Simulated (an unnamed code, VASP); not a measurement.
# Cross-check of CaSe between VASP and the unnamed code

One calculation is typed for both programs; each brings its own data sets and cutoff. How far apart do they land? The cell is a member of a volume series, scaled by 1.02 from a relaxed one, so a pressure remains.

Main program and level: unnamed code; plane waves, with VASP 6.6.1 beside it; single point at PBEsol.

### 1. The starting structure

Symmetry: Fm-3m, No. 225, cubic system. The conventional cell has a = 5.914 Å, b = 5.914 Å, c = 5.914 Å, α = 90.00°, β = 90.00°, γ = 90.00°. Ca has 6 Se at 2.96 Å nearest. Nearest to Se lie 6 Ca at 2.96 Å. Farther neighbours and most contacts between anions are not listed.

As a file:

```cif
data_structure
_symmetry_space_group_name_H-M 'P 1'
_symmetry_Int_Tables_number 1
_cell_length_a 4.1820
_cell_length_b 4.1820
_cell_length_c 4.1820
_cell_angle_alpha 60.000
_cell_angle_beta 60.000
_cell_angle_gamma 60.000
_cell_volume 51.72
loop_
_atom_site_label
_atom_site_type_symbol
_atom_site_fract_x
_atom_site_fract_y
_atom_site_fract_z
_atom_site_occupancy
Ca1 Ca 0.00000 0.00000 0.00000 1
Se2 Se 0.50000 0.50000 0.50000 1
```

### 2. The unnamed code: single point, PBEsol, volume scaled by 1.02

The unnamed code runs on its default PAW (the set named soft_2) files.

A single point gives forces, pressure and levels at one fixed geometry, so differences don't come from the geometry; what else differs is listed under the comparison.

Input file input.yaml:

```yaml
crystal:
  lattice:
    - [0.0, 2.95713103, 2.95713103]
    - [2.95713103, 0.0, 2.95713103]
    - [2.95713103, 2.95713103, 0.0]
  atoms:
    - { symbol: Ca, position: [0.0, 0.0, 0.0] }
    - { symbol: Se, position: [0.5, 0.5, 0.5] }
hamiltonian:
  xc: pbesol
  pseudopotentials: { kind: paw }
kpoints:
  mp_grid: { grid: [10, 10, 10] }
scf:
  occupations: { method: gaussian, width: 0.05 }
  n_extra_bands: 4
output:
  forces: true
  stress: true
  eigenvalues: true
```

On the command line:

```bash
dft run input.yaml --threads 2 --pin off --max-ram 4608MiB --backend cpu --events-out ev --progress --plain --runs-dir out
```

Numbers of over 12 decimals in the logs are rounded to 6 here.

The program printed:

```text
scf.n_extra_bands = 4 over 13 filled bands (N_el = 26.0): the run solves 17 bands
Engine: dft, aarch64-unknown-linux-gnu
Pseudopotentials: kind: paw
Pseudopotential: Ca, paw, valence charge 10, recommended cutoff 420 eV (normal), Ca.paw
Pseudopotential: Se, paw, valence charge 16, recommended cutoff 420 eV (normal), Se.paw
Functional definition: PBEsol
  exchange = pbesol_x
  correlation = pbesol_c
Crystal: 2 atoms, lattice volume = 51.718 Å³
Basis set: ecut = 420 eV, 965 PW (Γ), exchange–correlation on 60×60×60 points (8 copies of the dense FFT grid, shifted against one another)
Bands: 17, of which v1, the nominal top of the filled ones, is band 13 counted from 1 (12 counted from 0)
Symmetry: 48 space group operations
Space group: Fm-3m (ITA 225), of the structure as read, at distance tolerance 3.7e-5 Å
k-points: 47 of 1000
Non-local potential: Ca, projectors of the file, l = 0: 3, l = 1: 2, l = 2: 2
Non-local potential: Se, projectors of the file, l = 0: 2, l = 1: 2, l = 2: 3, l = 3: 1
PAW form: soft (Blöchl's): semilocal exchange-correlation on the pseudo side does not see the compensation charge
PAW frozen core: Ca, regenerated for the run's functional, and the local potential with it (the file was generated under x = pbe(κ = 0.804, μ = 0.219515), c = pbe(β = 0.066725))
PAW frozen core: Se, regenerated for the run's functional, and the local potential with it (the file was generated under x = pbe(κ = 0.804, μ = 0.219515), c = pbe(β = 0.066725))
PAW one-centre angular grid: Ca, 110 points (default); XC on 64 Gauss nodes
PAW one-centre angular grid: Se, 590 points (default); XC on 64 Gauss nodes
Initial density: superposition of atomic densities (neutral atoms: chi_scale 0, normalization atom), corrected by the library's trained network
Initial wavefunctions: pseudopotential atomic-orbital guess
Functional: x = pbesol(κ = 0.804, μ = 0.123457), c = pbesol(β = 0.046)
SCF iter   1: F=—  HF=-7222.037648 eV  |F-HF|=—  |Δ(HF+E_count)|=         —  Δρ=2.79e-3  dr2=5.41e-3  ethr=1.77e-3  ⟨swp⟩=6.8  Hψ=4614  notcnv=0
preconditioner: auto → none  [insulator: Δε(μ)=1.897 eV  Ē_g=8.864 eV  σ=0.050 eV  W_gap=1.00  n_scr=14 (ndim 8)  ℏωp=14.6 eV  f_vac=0.000  D(μ)=0.00/eV (n_scr^D=0)  ε∞_Penn≈3.7]
SCF iter   2: F=—  HF=-7222.035594 eV  |F-HF|=—  |Δ(HF+E_count)|=   2.05e-3  Δρ=9.99e-4  dr2=3.56e-4  ethr=2.08e-5  ⟨swp⟩=2.2  Hψ=1649  notcnv=0
SCF iter   3: F=—  HF=-7222.035621 eV  |F-HF|=—  |Δ(HF+E_count)|=   2.73e-5  Δρ=3.51e-4  dr2=3.42e-5  ethr=1.37e-6  ⟨swp⟩=2.1  Hψ=1307  notcnv=0
SCF iter   4: F=—  HF=-7222.035632 eV  |F-HF|=—  |Δ(HF+E_count)|=   1.14e-5  Δρ=6.09e-5  dr2=1.23e-6  ethr=1.32e-7  ⟨swp⟩=2.0  Hψ=946  notcnv=0
SCF iter   5: F=—  HF=-7222.035633 eV  |F-HF|=—  |Δ(HF+E_count)|=   8.70e-8  Δρ=1.15e-5  dr2=1.22e-7  ethr=4.74e-9  ⟨swp⟩=2.0  Hψ=1410  notcnv=0
SCF iter   6: F=-7222.035632 eV  HF=-7222.035632 eV  |F-HF|=6.18e-11  |Δ(HF+E_count)|=   3.76e-8  Δρ=3.08e-6  dr2=3.39e-9  ethr=3.85e-10  ⟨swp⟩=4.7  Hψ=2935  notcnv=0
SCF 1 converged in 6 iterations: F = -7222.035632 eV  dr2 = 3.39e-9
  greatest PAW one-centre occupation: 1.000 electrons in one spin orbital (limit 2), on the Se atom at site 1 (counted from 0), in its partial waves of l = 2
SCF converged after 6 iterations
Free energy (F): -7222.035632 eV
Harris-Foulkes:  -7222.035632 eV  (|F-HF|=6.18e-11)
Internal energy: -7222.035632 eV  (E = F + TS)
E sigma→0 (E₀):  -7222.035632 eV
Fermi energy:    7.944153 eV
--- Per-component energies (eV) ---
  E_band       = -513.377672
  E_kinetic    = 397.982766
  E_local      = -3205.797205  (includes V_loc(G=0)·N_el)
  E_nonlocal   = -529.149793
  E_hartree    = 1469.814587
  E_xc         = -240.467049
  E_vxc        = -270.159683  (∫ρ·V_xc dr)
  E_paw        = -2704.033934  (= ΣΔE_a)
  E_vpaw       = 154.115383  (= ΣTr[D̂ρ^β])
  E_aug_tail   = -0.000594  (compensation charges beyond the density's cutoff)
  E_ewald      = -2411.511656
  E_core_change = 1.127245  (= ΣΔE_core)
  E_smearing   = -0.000000  (= −TS)
  E_closure    = -0.000000  (closes the sum)
  Σ components = -7222.035632   (vs F -7222.035632, Δ=0.00e0)
--- Forces (eV/Å), atoms counted from 1 ---
  atom   1  Ca    -0.00000000     0.00000000     0.00000000
  atom   2  Se     0.00000000    -0.00000000    -0.00000000
  max |Σ_I F_I| component: 1.21e-29 eV/Å
--- Stress (GPa, compression-positive) ---
       -1.159593      -0.000000       0.000000
        0.000000      -1.159593      -0.000000
        0.000000      -0.000000      -1.159593
  P = ⅓ Tr σ = -1.1596 GPa (-11.596 kbar)
--- Band table (eV; the first three rows and the last of 47) ---
  k-point 0: bands = [... 9 lower, -4.8516, 6.9749, 6.9749, 6.9749, 10.1624, 10.6328, 10.6328, 10.6328]
  k-point 1: bands = [... 9 lower, -4.7908, 6.4264, 6.8122, 6.8122, 10.4691, 10.7752, 10.7752, 10.9419]
  k-point 2: bands = [... 9 lower, -4.6262, 5.4213, 6.4550, 6.4550, 10.5437, 11.1331, 11.1331, 12.0874]
  k-point 46: bands = [... 9 lower, -4.1863, 4.7655, 5.1970, 5.3420, 10.6628, 11.9468, 12.1560, 12.7361]
```

The job ended after 1.2 s (2 threads of Arm Neoverse V1, shared host; peak memory 0.39 GiB; 2.3 s of CPU time).

The run ends at a pressure of -1.16 GPa.

### 3. VASP: single point, PBEsol, volume scaled by 1.02

The same cell, functional, mesh and smearing now go to VASP, with its own data sets and cutoff.

Lines of VASP's logs that name or quote its potential files are left out.

The input asks for a relaxation, which ended at its first step since no free force or stress exceeded the threshold; so it serves as a single point.

Input file INCAR:

```
SYSTEM = CaSe
PREC = Accurate
ENCUT = 400
EDIFF = 1E-08
NELM = 100
ISMEAR = 0
SIGMA = 0.05
LREAL = .FALSE.
ALGO = Normal
GGA = PS
NBANDS = 14
LORBIT = 11
LWAVE = .FALSE.
LCHARG = .FALSE.
KPAR = 16
IBRION = 2
NSW = 30
ISIF = 4
EDIFFG = -0.002
```

Input file POSCAR:

```
CaSe
1.0
    0.0000000000      2.9571310333      2.9571310333
    2.9571310333      0.0000000000      2.9571310333
    2.9571310333      2.9571310333      0.0000000000
Ca Se
1 1
Direct
    0.0000000000      0.0000000000      0.0000000000
    0.5000000000      0.5000000000      0.5000000000
```

Input file KPOINTS:

```
Automatic mesh
0
Gamma
10 10 10
0 0 0
```

PAW data sets: Ca_sv and Se (PBE family, release 64).

On the command line:

```bash
mpirun -np 16 vasp_std
```

The program printed:

```text
[banner, memory and clock lines left out]
running   16 mpi-ranks, on    1 nodes
 distrk:  each k-point on    1 cores,   16 groups
 distr:  one band on    1 cores,    1 groups

 POSCAR found type information on POSCAR CaSe
 POSCAR found :  2 types and       2 ions
|                                                                             |
|           W    W    AA    RRRRR   N    N  II  N    N   GGGG   !!!           |
|           W    W   A  A   R    R  NN   N  II  NN   N  G    G  !!!           |
|           W    W  A    A  R    R  N N  N  II  N N  N  G       !!!           |
|           W WW W  AAAAAA  RRRRR   N  N N  II  N  N N  G  GGG   !            |
|           WW  WW  A    A  R   R   N   NN  II  N   NN  G    G                |
|           W    W  A    A  R    R  N    N  II  N    N   GGGG   !!!           |
|                                                                             |
|     For optimal performance we recommend to set                             |
|       NCORE = 2 up to number-of-cores-per-socket                            |
|     NCORE specifies how many cores store one orbital (NPAR=cpu/NCORE).      |
|     This setting can greatly improve the performance of VASP for DFT.       |
|     The default, NCORE=1 might be grossly inefficient on modern             |
|     multi-core architectures or massively parallel machines. Do your        |
|     Unfortunately you need to use the default for GW and RPA                |
|     calculations (for HF NCORE is supported but not extensively tested      |
|     yet).                                                                   |
|                                                                             |

|                                                                             |
|               ----> ADVICE to this user running VASP <----                  |
|                                                                             |
|     You enforced a specific xc type in the INCAR file but a different       |
|     [... a line on the potential file left out ...]
|     I HOPE YOU KNOW WHAT YOU ARE DOING!                                     |
|                                                                             |

 LDA part: xc-table for (Slater+PW92), standard interpolation
 POSCAR, INCAR and KPOINTS ok, starting setup
 FFT: planning ... GRIDC
 FFT: planning ... GRID_SOFT
 FFT: planning ... GRID
 WAVECAR not read
 entering main loop
       N       E                     dE             d eps       ncg     rms          rms(c)
DAV:   1     0.932391787680E+02    0.93239E+02   -0.65331E+03  1316   0.863E+02
DAV:   2    -0.627640463656E+01   -0.99516E+02   -0.94903E+02  1670   0.232E+02
DAV:   3    -0.100559725673E+02   -0.37796E+01   -0.37548E+01  1794   0.439E+01
DAV:   4    -0.102193063994E+02   -0.16333E+00   -0.16327E+00  1842   0.799E+00
DAV:   5    -0.102207188920E+02   -0.14125E-02   -0.14124E-02  1740   0.812E-01    0.429E+00
DAV:   6    -0.100845143256E+02    0.13620E+00   -0.20531E-01  1574   0.243E+00    0.252E+00
DAV:   7    -0.100691699899E+02    0.15344E-01   -0.90978E-02  1758   0.194E+00    0.728E-01
DAV:   8    -0.100698059136E+02   -0.63592E-03   -0.94150E-03  1538   0.773E-01    0.791E-02
DAV:   9    -0.100698841880E+02   -0.78274E-04   -0.55278E-04  1708   0.220E-01    0.531E-02
DAV:  10    -0.100699329304E+02   -0.48742E-04   -0.88542E-05  1648   0.618E-02    0.137E-02
DAV:  11    -0.100699356465E+02   -0.27160E-05   -0.29225E-05  1550   0.533E-02    0.589E-03
DAV:  12    -0.100699351966E+02    0.44985E-06   -0.14792E-06  1552   0.918E-03    0.331E-03
DAV:  13    -0.100699348112E+02    0.38539E-06   -0.58001E-07  1592   0.550E-03    0.114E-03
DAV:  14    -0.100699348411E+02   -0.29856E-07   -0.94223E-09  1262   0.760E-04    0.847E-04
DAV:  15    -0.100699348676E+02   -0.26532E-07   -0.34399E-09   754   0.515E-04    0.191E-04
DAV:  16    -0.100699348851E+02   -0.17531E-07   -0.23045E-09   706   0.314E-04    0.775E-05
DAV:  17    -0.100699348857E+02   -0.59822E-09   -0.20926E-10   658   0.121E-04
   1 F= -.10069935E+02 E0= -.10069935E+02  d E =-.100699E+02
 curvature:   0.00 expect dE= 0.000E+00 dE for cont linesearch  0.000E+00
 trial: gam= 0.00000 g(F)=  0.103E-62 g(S)=  0.408E-33 ort = 0.000E+00 (trialstep = 0.100E+01)
 search vector abs. value=  0.100E-09
 reached required accuracy - stopping structural energy minimisation
```

OUTCAR, selected parts (step 3):

```text
ion  position               nearest neighbor table
   1  0.000  0.000  0.000-   2 2.96   2 2.96   2 2.96   2 2.96   2 2.96   2 2.96
   2  0.500  0.500  0.500-   1 2.96   1 2.96   1 2.96   1 2.96   1 2.96   1 2.96

  LATTYP: Found a face centered cubic cell.
 ALAT       =     5.9142620666

 Subroutine GETGRP returns: Found 48 space group operations
 (whereof 48 operations were pure point group operations)

The static configuration has the point symmetry O_h .

 Found     47 irreducible k-points:

   k-points           NKPTS =     47   k-points in BZ     NKDIM =     47   number of bands    NBANDS=     14

   dimension x,y,z NGX =    28 NGY =   28 NGZ =   28
   dimension x,y,z NGXF=    56 NGYF=   56 NGZF=   56

   ENCUT  =  400.0 eV  29.40 Ry    5.42 a.u.   6.82  6.82  6.82*2*pi/ulx,y,z

   NELECT =      16.0000    total number of electrons

 k-points in reciprocal lattice and weights: Automatic mesh
   0.00000000  0.00000000  0.00000000       0.001
   0.10000000  0.00000000  0.00000000       0.008
   0.20000000  0.00000000  0.00000000       0.008
   0.30000000  0.00000000  0.00000000       0.008
   0.40000000  0.00000000  0.00000000       0.008
   0.50000000  0.00000000  0.00000000       0.004
   0.10000000  0.10000000  0.00000000       0.006
   0.20000000  0.10000000  0.00000000       0.024
   0.30000000  0.10000000  0.00000000       0.024
[...]
-0.30000000  0.40000000  0.20000000       0.024
  -0.30000000  0.50000000  0.20000000       0.012

 average (electrostatic) potential at core
       1 -45.9925       2 -54.0990

 E-fermi :   2.6911

 k-point     1 :       0.0000    0.0000    0.0000
  band No.  band energies     occupation
    ...
      4     -18.2668      2.00000
      5      -9.4804      2.00000
      6       2.3463      2.00000
      7       2.3463      2.00000
      8       2.3463      2.00000
      9       5.5308      0.00000
     10       5.9947      0.00000
     11       5.9947      0.00000
     12       5.9947      0.00000
     13       6.5970      0.00000
    ...

 k-point     2 :       0.1000    0.0000    0.0000
  band No.  band energies     occupation
    ...
      4     -18.2676      2.00000
      5      -9.4191      2.00000
      6       1.7960      2.00000
      7       2.1823      2.00000
      8       2.1823      2.00000
      9       5.8343      0.00000
     10       6.1378      0.00000
     11       6.1378      0.00000
     12       6.3086      0.00000
     13       6.8639      0.00000
    ...

 k-point     3 :       0.2000    0.0000    0.0000
  band No.  band energies     occupation
    ...
      4     -18.2696      2.00000
      5      -9.2533      2.00000
      6       0.7883      2.00000
      7       1.8226      2.00000
      8       1.8226      2.00000
      9       5.9080      0.00000
     10       6.4968      0.00000
     11       6.4968      0.00000
     12       7.4569      0.00000
     13       7.5691      0.00000
    ...

  Total       -0.3190682     -0.3190682     -0.3190682      0.0000000      0.0000000      0.0000000
  in kB       -9.8844487     -9.8844487     -9.8844487      0.0000000      0.0000000      0.0000000
  external PRESSURE =      -9.8844487 kB  Pullay stress =       0.0000000 kB

  energy-cutoff  :      400.00
  volume of cell :       51.72
      direct lattice vectors                 reciprocal lattice vectors
     0.000000000  2.957131033  2.957131033    -0.169082802  0.169082802  0.169082802
     2.957131033  0.000000000  2.957131033     0.169082802 -0.169082802  0.169082802
     2.957131033  2.957131033  0.000000000     0.169082802  0.169082802 -0.169082802

 POSITION                                       TOTAL-FORCE (eV/Angst)
 -----------------------------------------------------------------------------------
      0.00000      0.00000      0.00000         0.000000      0.000000     -0.000000
      2.95713      2.95713      2.95713        -0.000000      0.000000      0.000000
 -----------------------------------------------------------------------------------
    total drift:                                0.000000      0.000000      0.000000

  FREE ENERGIE OF THE ION-ELECTRON SYSTEM (eV)
  ---------------------------------------------------
  free  energy   TOTEN  =       -10.0699348857 eV

  energy  without entropy=      -10.0699348857  energy(sigma->0) =      -10.06993489

 reached required accuracy - stopping structural energy minimisation

 total charge
# of ion       s       p       d       tot
------------------------------------------
    1        2.033   5.850   0.242   8.125
    2        1.432   2.477   0.005   3.914
--------------------------------------------------
tot          3.465   8.326   0.247  12.039

[... 3 further parts left out ...]
```

### 4. Side by side

Known differences besides the potentials themselves: the data sets hold 26 valence electrons in the unnamed code (default PAW (the set named soft_2) files) and 16 in VASP; the cutoff is 420 eV in the unnamed code and 400 eV in VASP; the unnamed code makes its cores anew for this functional, VASP keeps those of its PBE data sets; VASP leaves aspherical gradient terms in its spheres out (LASPH is not set), the unnamed code keeps them. Total energies have different zeros and are not compared.

The two programs side by side:

```csv
quantity,unnamed code,VASP,difference
pressure (GPa),-1.16,-0.99,-0.17
gap on the k mesh (eV),1.939,1.926,+0.013
```

A gap on the mesh is an upper bound, since the band edges may lie between its points.

### 5. VASP: single point, PBEsol, volume scaled by 0.985

With cell and atoms fixed, the geometry can't cause a difference; cores, projectors, grids and the points listed under the comparison can. The cell compared in this pair holds 49.94 Å³, against 51.72 Å³ for the pair before.

The input asks for a relaxation, which ended at its first step since no free force or stress exceeded the threshold; so it serves as a single point.

INCAR is that of step 3.

Input file POSCAR:

```
CaSe
1.0
    0.0000000000      2.9229132222      2.9229132222
    2.9229132222      0.0000000000      2.9229132222
    2.9229132222      2.9229132222      0.0000000000
Ca Se
1 1
Direct
    0.0000000000      0.0000000000      0.0000000000
    0.5000000000      0.5000000000      0.5000000000
```

KPOINTS is that of step 3.

On the command line:

```bash
mpirun -np 16 vasp_std
```

The program printed:

```text
[banner, memory and clock lines left out]
running   16 mpi-ranks, on    1 nodes
[...]
[... a notice as in an earlier step ...]

 [... a notice as in an earlier step ...]

 LDA part: xc-table for (Slater+PW92), standard interpolation
 POSCAR, INCAR and KPOINTS ok, starting setup
[...]
entering main loop
       N       E                     dE             d eps       ncg     rms          rms(c)
DAV:   1     0.935877006350E+02    0.93588E+02   -0.66697E+03  1316   0.878E+02
DAV:   2    -0.614044892777E+01   -0.99728E+02   -0.95587E+02  1688   0.233E+02
DAV:   3    -0.100252845543E+02   -0.38848E+01   -0.38577E+01  1768   0.446E+01
DAV:   4    -0.102165246958E+02   -0.19124E+00   -0.19116E+00  1832   0.849E+00
[...]
DAV:  15    -0.100705147792E+02   -0.38186E-07   -0.42990E-09   742   0.678E-04    0.501E-04
DAV:  16    -0.100705148266E+02   -0.47407E-07   -0.48393E-09   808   0.626E-04    0.797E-05
DAV:  17    -0.100705148245E+02    0.20707E-08   -0.48566E-10   658   0.232E-04
   1 F= -.10070515E+02 E0= -.10070515E+02  d E =-.100705E+02
[...]
reached required accuracy - stopping structural energy minimisation
```

OUTCAR, selected parts (step 5):

```text
  Total        0.2533758      0.2533758      0.2533758      0.0000000      0.0000000     -0.0000000
  in kB        8.1282675      8.1282675      8.1282675      0.0000000      0.0000000     -0.0000000
  external PRESSURE =       8.1282675 kB  Pullay stress =       0.0000000 kB

 POSITION                                       TOTAL-FORCE (eV/Angst)
 -----------------------------------------------------------------------------------
      0.00000      0.00000      0.00000        -0.000000      0.000000     -0.000000
      2.92291      2.92291      2.92291         0.000000     -0.000000      0.000000
 -----------------------------------------------------------------------------------
    total drift:                                0.000000      0.000000      0.000000

  FREE ENERGIE OF THE ION-ELECTRON SYSTEM (eV)
  ---------------------------------------------------
  free  energy   TOTEN  =       -10.0705148245 eV

  energy  without entropy=      -10.0705148245  energy(sigma->0) =      -10.07051482

[... 2 parts as in an earlier step ...]

[... 2 further parts left out ...]
[key lines of the parts left out:]
E-fermi :   2.9343
```

(Part 1 of 2 ends here.)

[Lines on the potential files, build, host, timing and source positions are cut from VASP's logs without a mark.]

[Logs are printed without paths, hosts, clocks, repeated set-up lines and the standing remarks that a program may print on its own settings, such as how far it seeks lower states.]

[Hosts, paths, dates, database ids (printed as entryN), source tags and the programs' standing remarks are cut or masked in the printed files.]
